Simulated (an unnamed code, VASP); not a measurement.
# TlPd in two plane-wave programs, part 2 of 2

Wanted: the spread between two codes on one cell, functional and k mesh. The cell is invented: As first built, before any earlier steps moved the atoms: it takes the LiTlPd2 structure with some of its atoms replaced by other elements, volume scaled by an estimate. It may not be a known or stable phase. The cell comes out of the VASP series on this material, whose earlier steps may have relaxed, scaled or displaced it; both programs get it as it stands.

VASP 6.6.1 and the unnamed code.

So far: Starting point; the unnamed code: zone-centre phonons, LDA.

## 3. VASP: zone-centre phonons, LDA

Level of this step: LDA; plane waves and PAW (Tl_d, Pd); invented cell (VASP).

The same cell, functional (in two slightly different forms), mesh and smearing now go to VASP, with its own data sets and cutoff.

Lines of VASP's logs that name or quote its potential files are left out.

File INCAR:

```
SYSTEM = TlPd
PREC = Accurate
ENCUT = 400
EDIFF = 1E-08
NELM = 100
ISMEAR = 1
SIGMA = 0.2
LREAL = .FALSE.
ALGO = Normal
GGA = CA
NBANDS = 17
LORBIT = 11
LWAVE = .FALSE.
LCHARG = .FALSE.
IBRION = 8
ISIF = 2
```

File POSCAR:

```
TlPd
1.0
    3.1642738103      0.0000000000      0.0000000000
    0.0000000000      3.1642738103      0.0000000000
    0.0000000000      0.0000000000      3.5816713420
Tl Pd
1 1
Direct
    0.5000000000      0.5000000000      0.0000000000
    0.0000000000      0.0000000000      0.5000000000
```

File KPOINTS:

```
Automatic mesh
0
Gamma
6 6 6
0 0 0
```

Potentials, in the order of the species: Tl_d and Pd (LDA family, release 64).

Launch:

```sh
$ mpirun -np 1 vasp_std
```

Numbers of over 12 decimals in the logs are rounded to 6 here.

The log of the run:

```text
[banner, memory and clock lines left out]
running    1 mpi-ranks, on    1 nodes
 distrk:  each k-point on    1 cores,    1 groups
 distr:  one band on    1 cores,    1 groups

 POSCAR found type information on POSCAR TlPd
 POSCAR found :  2 types and       2 ions
 LDA part: xc-table for (Slater(with rela. corr.)+CA(PZ))
 , standard interpolation
 POSCAR, INCAR and KPOINTS ok, starting setup
 FFT: planning ... GRIDC
 FFT: planning ... GRID_SOFT
 FFT: planning ... GRID
 WAVECAR not read
 entering main loop
       N       E                     dE             d eps       ncg     rms          rms(c)
DAV:   1     0.994306646644E+02    0.99431E+02   -0.10690E+04  1368   0.106E+03
DAV:   2    -0.845097372972E+01   -0.10788E+03   -0.10532E+03  1459   0.258E+02
DAV:   3    -0.995625083963E+01   -0.15053E+01   -0.15020E+01  1614   0.317E+01
DAV:   4    -0.996374912920E+01   -0.74983E-02   -0.74977E-02  1599   0.225E+00
DAV:   5    -0.996384572465E+01   -0.96595E-04   -0.96594E-04  1645   0.260E-01    0.940E+00
DAV:   6    -0.977676998307E+01    0.18708E+00   -0.28791E-01  1448   0.539E+00    0.584E+00
DAV:   7    -0.974052880904E+01    0.36241E-01   -0.86944E-02  1442   0.305E+00    0.194E+00
DAV:   8    -0.973746077507E+01    0.30680E-02   -0.17195E-02  1497   0.126E+00    0.257E-01
DAV:   9    -0.973645355265E+01    0.10072E-02   -0.42556E-03  1434   0.601E-01    0.417E-02
DAV:  10    -0.973645214695E+01    0.14057E-05   -0.40803E-05  1696   0.578E-02    0.272E-02
DAV:  11    -0.973645091798E+01    0.12290E-05   -0.17752E-06  1532   0.122E-02    0.210E-03
DAV:  12    -0.973645091157E+01    0.64092E-08   -0.80607E-08  1584   0.248E-03
   1 F= -.97364509E+01 E0= -.97361519E+01  d E =-.896987E-03
 Linear response reoptimize wavefunctions to high precision
DAV:   1    -0.973645091222E+01   -0.64983E-09   -0.39023E-09  1507   0.491E-04
DAV:   2    -0.973645091228E+01   -0.56843E-10   -0.10367E-10   805   0.735E-05
 Linear response DOF=           4
 Linear response progress:
  Degree of freedom:   1/  4
       N       E                     dE             d eps       ncg     rms          rms(c)
RMM:   1    -0.326061674944E+00   -0.32606E+00   -0.16477E-01  3416   0.394E+00
RMM:   2    -0.327079949872E+00   -0.10183E-02   -0.20215E-03  3323   0.362E-01    0.531E-02
RMM:   3    -0.326795450206E+00    0.28450E-03   -0.46648E-05  3686   0.499E-02    0.292E-02
RMM:   4    -0.326515890849E+00    0.27956E-03   -0.35335E-05  3599   0.356E-02    0.598E-03
RMM:   5    -0.326512223013E+00    0.36678E-05   -0.50212E-07  3782   0.563E-03    0.318E-03
RMM:   6    -0.326501551789E+00    0.10671E-04   -0.20653E-07  3642   0.292E-03    0.408E-04
RMM:   7    -0.326500618756E+00    0.93303E-06   -0.18460E-08  3768   0.610E-04    0.143E-04
RMM:   8    -0.326500299729E+00    0.31903E-06   -0.24718E-08  3870   0.182E-04    0.383E-05
RMM:   9    -0.326500129096E+00    0.17063E-06   -0.23633E-08  3936   0.856E-05    0.153E-05
RMM:  10    -0.326500115945E+00    0.13151E-07   -0.17375E-08  3940   0.653E-05    0.594E-06
RMM:  11    -0.326500101535E+00    0.14410E-07   -0.10254E-08  3730   0.573E-05    0.171E-06
RMM:  12    -0.326500100358E+00    0.11772E-08   -0.10454E-08  3643   0.529E-05    0.288E-07
 first order change of Fermi-energy  -0.20121E-03
 force on displaced ion       1 direction 1 :  -3.190   0.000   0.000
 Linear response progress:
  Degree of freedom:   2/  4
       N       E                     dE             d eps       ncg     rms          rms(c)
RMM:   1    -0.336764605477E+00   -0.33676E+00   -0.16195E-01  2159   0.398E+00
RMM:   2    -0.337430237194E+00   -0.66563E-03   -0.22631E-03  2082   0.384E-01    0.678E-02
RMM:   3    -0.337153277590E+00    0.27696E-03   -0.67881E-05  2266   0.572E-02    0.366E-02
RMM:   4    -0.336892000000E+00    0.26128E-03   -0.44080E-05  2207   0.385E-02    0.748E-03
RMM:   5    -0.336875062144E+00    0.16938E-04   -0.77637E-07  2335   0.640E-03    0.337E-03
RMM:   6    -0.336864852594E+00    0.10210E-04   -0.16013E-07  2275   0.238E-03    0.192E-04
RMM:   7    -0.336864937310E+00   -0.84716E-07   -0.15867E-08  2365   0.439E-04    0.104E-04
RMM:   8    -0.336864979899E+00   -0.42589E-07   -0.37098E-09  2380   0.153E-04    0.576E-05
RMM:   9    -0.336864902096E+00    0.77803E-07   -0.15350E-08  2457   0.819E-05    0.244E-05
RMM:  10    -0.336864811447E+00    0.90650E-07   -0.85134E-09  2424   0.725E-05    0.299E-06
RMM:  11    -0.336864812951E+00   -0.15048E-08   -0.69722E-09  2505   0.578E-05    0.110E-06
 first order change of Fermi-energy  -0.28862E-03
 force on displaced ion       1 direction 3 :  -0.000  -0.000  -4.652
 Linear response progress:
  Degree of freedom:   3/  4
       N       E                     dE             d eps       ncg     rms          rms(c)
RMM:   1    -0.257834697862E+00   -0.25783E+00   -0.25941E-01  3624   0.284E+00
RMM:   2    -0.255497689036E+00    0.23370E-02   -0.11355E-02  3328   0.511E-01    0.630E-02
RMM:   3    -0.255695503513E+00   -0.19781E-03   -0.73052E-05  3531   0.603E-02    0.345E-02
RMM:   4    -0.255869048576E+00   -0.17355E-03   -0.48655E-05  3529   0.423E-02    0.533E-03
RMM:   5    -0.255864405286E+00    0.46433E-05   -0.63904E-07  3602   0.631E-03    0.297E-03
RMM:   6    -0.255860017293E+00    0.43880E-05   -0.17497E-07  3502   0.268E-03    0.443E-04
RMM:   7    -0.255857834470E+00    0.21828E-05   -0.93652E-09  3636   0.447E-04    0.250E-04
RMM:   8    -0.255854221578E+00    0.36129E-05   -0.78052E-09  3627   0.225E-04    0.348E-05
RMM:   9    -0.255853589139E+00    0.63244E-06   -0.63216E-09  3719   0.843E-05    0.197E-05
RMM:  10    -0.255853729332E+00   -0.14019E-06   -0.38985E-09  3673   0.598E-05    0.333E-06
RMM:  11    -0.255853735462E+00   -0.61306E-08   -0.15597E-09  3956   0.431E-05    0.194E-06
 first order change of Fermi-energy   0.95551E-03
 force on displaced ion       2 direction 1 :  -3.173   0.000   0.000
 Linear response progress:
  Degree of freedom:   4/  4
       N       E                     dE             d eps       ncg     rms          rms(c)
RMM:   1    -0.265894758722E+00   -0.26589E+00   -0.27181E-01  2298   0.287E+00
RMM:   2    -0.261785217815E+00    0.41095E-02   -0.14704E-02  2065   0.579E-01    0.829E-02
RMM:   3    -0.262132515539E+00   -0.34730E-03   -0.13649E-04  2190   0.773E-02    0.443E-02
RMM:   4    -0.262396537274E+00   -0.26402E-03   -0.44851E-05  2206   0.412E-02    0.921E-03
RMM:   5    -0.262430444712E+00   -0.33907E-04   -0.17636E-06  2244   0.826E-03    0.328E-03
RMM:   6    -0.262432101083E+00   -0.16564E-05   -0.15611E-07  2223   0.256E-03    0.617E-04
RMM:   7    -0.262427732884E+00    0.43682E-05   -0.43491E-09  2259   0.540E-04    0.289E-04
RMM:   8    -0.262422955746E+00    0.47771E-05   -0.66377E-09  2235   0.330E-04    0.818E-05
RMM:   9    -0.262423053782E+00   -0.98036E-07    0.21676E-09  2252   0.136E-04    0.221E-05
RMM:  10    -0.262423204775E+00   -0.15099E-06    0.25329E-08  2318   0.693E-05    0.485E-06
RMM:  11    -0.262423192666E+00    0.12109E-07    0.74274E-08  2162   0.442E-05    0.150E-06
RMM:  12    -0.262423187142E+00    0.55236E-08   -0.36165E-08  1914   0.366E-05    0.367E-07
 first order change of Fermi-energy   0.89182E-03
 force on displaced ion       2 direction 3 :   0.000  -0.000  -4.624
 Linear response finished
```

From OUTCAR (step 3):

```text
ion  position               nearest neighbor table
   1  0.500  0.500  0.000-   2 2.87   2 2.87   2 2.87   2 2.87   2 2.87   2 2.87   2 2.87   2 2.87

  LATTYP: Found a simple tetragonal cell.
 ALAT       =     3.1642738103
 C/A-ratio  =     1.1319094227

 Subroutine GETGRP returns: Found 16 space group operations
 (whereof 16 operations were pure point group operations)

The static configuration has the point symmetry D_4h.

 Found     40 irreducible k-points:

   k-points           NKPTS =     40   k-points in BZ     NKDIM =     40   number of bands    NBANDS=     17

   dimension x,y,z NGX =    24 NGY =   24 NGZ =   24
   dimension x,y,z NGXF=    48 NGYF=   48 NGZF=   48

   ENCUT  =  400.0 eV  29.40 Ry    5.42 a.u.   5.16  5.16  5.84*2*pi/ulx,y,z

   NELECT =      23.0000    total number of electrons

 k-points in reciprocal lattice and weights: Automatic mesh
   0.00000000  0.00000000  0.00000000       0.005
   0.16666667  0.00000000  0.00000000       0.019
   0.33333333  0.00000000  0.00000000       0.019
   0.50000000  0.00000000  0.00000000       0.009
   0.16666667  0.16666667  0.00000000       0.019
   0.33333333  0.16666667  0.00000000       0.037
   0.50000000  0.16666667  0.00000000       0.019
   0.33333333  0.33333333  0.00000000       0.019
   0.50000000  0.33333333  0.00000000       0.019
[...]
0.50000000  0.33333333  0.50000000       0.019
   0.50000000  0.50000000  0.50000000       0.005

 average (electrostatic) potential at core
       1 -79.8021       2 -70.7153

  Total        0.1087307      0.1087307     -0.3956857      0.0000000     -0.0000000      0.0000000
  in kB        4.8576804      4.8576804    -17.6777528      0.0000000     -0.0000000      0.0000000
  external PRESSURE =      -2.6541307 kB  Pullay stress =       0.0000000 kB

  energy-cutoff  :      400.00
  volume of cell :       35.86
      direct lattice vectors                 reciprocal lattice vectors
     3.164273810  0.000000000  0.000000000     0.316028277  0.000000000  0.000000000
     0.000000000  3.164273810  0.000000000     0.000000000  0.316028277  0.000000000
     0.000000000  0.000000000  3.581671342     0.000000000  0.000000000  0.279199263

 POSITION                                       TOTAL-FORCE (eV/Angst)
 -----------------------------------------------------------------------------------
      1.58214      1.58214      0.00000         0.000000      0.000000      0.000000
      0.00000      0.00000      1.79084         0.000000      0.000000      0.000000
 -----------------------------------------------------------------------------------
    total drift:                                0.000000     -0.000000     -0.000000

 Eigenvectors and eigenvalues of the dynamical matrix
 ----------------------------------------------------

   1 f  =    4.022547 THz    25.274409 2PiTHz  134.177728 cm-1    16.635911 meV
             X         Y         Z           dx          dy          dz
      1.582137  1.582137  0.000000     0.000000   -0.000000   -0.586326
      0.000000  0.000000  1.790836    -0.000000    0.000000    0.810075

   2 f  =    3.332093 THz    20.936158 2PiTHz  111.146658 cm-1    13.780423 meV
             X         Y         Z           dx          dy          dz
      1.582137  1.582137  0.000000     0.000000   -0.586196    0.000000
      0.000000  0.000000  1.790836     0.000000    0.810169    0.000000

   3 f  =    3.332093 THz    20.936158 2PiTHz  111.146658 cm-1    13.780423 meV
             X         Y         Z           dx          dy          dz
      1.582137  1.582137  0.000000     0.586196    0.000000    0.000000
      0.000000  0.000000  1.790836    -0.810169   -0.000000    0.000000

   4 f/i=    0.004278 THz     0.026877 2PiTHz    0.142688 cm-1     0.017691 meV
             X         Y         Z           dx          dy          dz
      1.582137  1.582137  0.000000    -0.021536    0.809883   -0.000000
      0.000000  0.000000  1.790836    -0.015583    0.585989    0.000000

   5 f/i=    0.004278 THz     0.026877 2PiTHz    0.142688 cm-1     0.017691 meV
             X         Y         Z           dx          dy          dz
      1.582137  1.582137  0.000000     0.809883    0.021536   -0.000000
      0.000000  0.000000  1.790836     0.585989    0.015583    0.000000

   6 f/i=    0.005812 THz     0.036520 2PiTHz    0.193878 cm-1     0.024038 meV
             X         Y         Z           dx          dy          dz
      1.582137  1.582137  0.000000     0.000000   -0.000000   -0.810075
      0.000000  0.000000  1.790836    -0.000000    0.000000   -0.586326

 ELASTIC MODULI CONTR FROM IONIC RELAXATION (kBar)
 Direction    XX          YY          ZZ          XY          YZ          ZX
 --------------------------------------------------------------------------------
 XX           0.0000      0.0000      0.0000      0.0000      0.0000      0.0000
 YY           0.0000      0.0000      0.0000      0.0000      0.0000      0.0000
 ZZ           0.0000      0.0000      0.0000      0.0000      0.0000      0.0000
 XY           0.0000      0.0000      0.0000      0.0000      0.0000      0.0000
 YZ           0.0000      0.0000      0.0000      0.0000      0.0000      0.0000
 ZX           0.0000      0.0000      0.0000      0.0000      0.0000      0.0000
 --------------------------------------------------------------------------------
```

## 4. Comparison

Known differences besides the PAW data sets themselves: the two LDA forms differ slightly; the data sets hold 31 valence electrons in the unnamed code (default PAW (the set named soft_2) files) and 23 in VASP; the cutoff is 420 eV in the unnamed code and 400 eV in VASP; the unnamed code makes its cores anew for this functional, VASP keeps those of its LDA data sets. Total energies have different zeros and are not compared.

Compared:

```
          quantity  unnamed  VASP  difference
mode 4 to 5 (cm⁻¹)   109.3  111.1     -1.68 %
     mode 6 (cm⁻¹)   132.2  134.2     -1.45 %
```

## 5. Outcome

```
difference in mode 4 to 5 (zone-centre phonons, LDA) : -1.7 %
```

What this shows: The difference in mode 4 to 5 is -1.7 % (zone-centre phonons, LDA), within the 3 % picked in this series as the mark of a large difference. How closely two codes agree says nothing of how well the functional describes the real material.

[Lines on the potential files, build, host, timing and source positions are cut from VASP's logs without a mark.]

[Logs are printed without paths, hosts, clocks, repeated set-up lines and the standing remarks that a program may print on its own settings, such as how far it seeks lower states.]

[Hosts, paths, dates, database ids (printed as entryN), source tags and the programs' standing remarks are cut or masked in the printed files.]
